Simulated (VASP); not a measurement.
## AlV2C: electronic free energy of the static lattice less the lowest against volume, fitted and tested on a withheld row

System: AlV2C, 4 V, 2 Al and 2 C in the cell, space group P6_3/mmc. From the study “AlV2C: structure and properties in VASP”.

Method: PBE with D2, spin-polarised from an antiferromagnetic start; plane waves and PAW (V_sv, Al, C) (VASP 6.6.1). Settings shared by all rows: PAW datasets (V_sv, Al, C), PAW release PBE 64, 9×9×2 k-mesh, ENCUT 520 eV, ISMEAR -1, SIGMA 0.05 eV, starting moments 2 -2 2 -2 0 0 0 0 μB. The k-sampling is coarse for a metal, so the Fermi level, moments, pressures and the shape of the cell carry errors. Only the typed magnetic starts were tried, so the magnetic ground state may differ and with it the other results. No search among competing phases was made, and a listed structure need not be the one stable at ambient conditions. All values are for a static lattice at zero temperature.

Each row is one run; the cell is scaled evenly and the fractional positions agree within 0.0002.

Results; the value marked ? is withheld:

| volume (Å³/atom) | electronic free energy of the static lattice less the lowest (meV/atom) |
| --- | --- |
| 11.137 | ? |
| 11.374 | 12.49 |
| 11.611 | 3.06 |
| 11.848 | 0.00 |
| 12.085 | 2.68 |
| 12.322 | 10.52 |
| 12.559 | 23.04 |

**Question.** Fit the rows given and predict the electronic free energy of the static lattice less the lowest at volume = 11.137 Å³/atom.

**Law.** Energy against volume follows the Birch–Murnaghan form, which is a polynomial in the Eulerian strain: third order, a cubic in t = (V/11.848)^(−2/3) − 1. In symbols, E = c0 + c1 t + c2 t² + c3 t³, with electronic free energy of the static lattice less the lowest in meV/atom.

**Fit.** Least squares on 6 rows gives c0 = 1.3803e-4, c1 = 7.0389, c2 = 16106.8 and c3 = 1498.92.

| volume (Å³/atom) | t | computed | fit | computed − fit |
| --- | --- | --- | --- | --- |
| 11.374 | 0.027593 | 12.49 | 12.489 | 0.001 |
| 11.611 | 0.013562 | 3.06 | 3.062 | -0.002 |
| 11.848 | 0 | 0.00 | 0.000 | 0.000 |
| 12.085 | -0.013117 | 2.68 | 2.676 | 0.004 |
| 12.322 | -0.025812 | 10.52 | 10.524 | -0.004 |
| 12.559 | -0.038107 | 23.04 | 23.039 | 0.001 |

The slope vanishes at t = -2.18e-4, so the minimum lies at V = 11.848 × (1 + t)^(−3/2) = 11.85 Å³/atom. There B = V d²E/dV² = (4/9)(1 + t)² (d²E/dt²) / V = 193 GPa.

Shape and fractional positions are held, so this modulus can lie above that of a cell free to relax.

**Prediction.** At volume = 11.137 Å³/atom, t = 0.04212, so the law predicts 28.984 meV/atom. The computed value is 28.99 meV/atom, within one unit of its last digit of the prediction. The row lies beyond the fitted rows, so this is an extrapolation. The miss is of the size of the rounding of the printed values.

Wall times in the study that this comes from, which may hold more runs than are used here (VASP, SCF, PBE with dispersion, spin-polarised, AlV2C, 8 atoms, k-mesh 9×9×2, cutoff 520 eV): 6 runs, 29 to 38 s each, on 4 MPI ranks of Intel Xeon 6975P-C (Granite Rapids), shared host.

[Hosts, paths, dates, database ids (printed as entryN), source tags and the programs' standing remarks are cut or masked in the printed files.]

[A measured line is paired with the nearest computed mode of its activity, which favours agreement.]

[In band tables of VASP the shares of atoms and orbitals are scaled to a sum of 1 inside the atoms' spheres.]
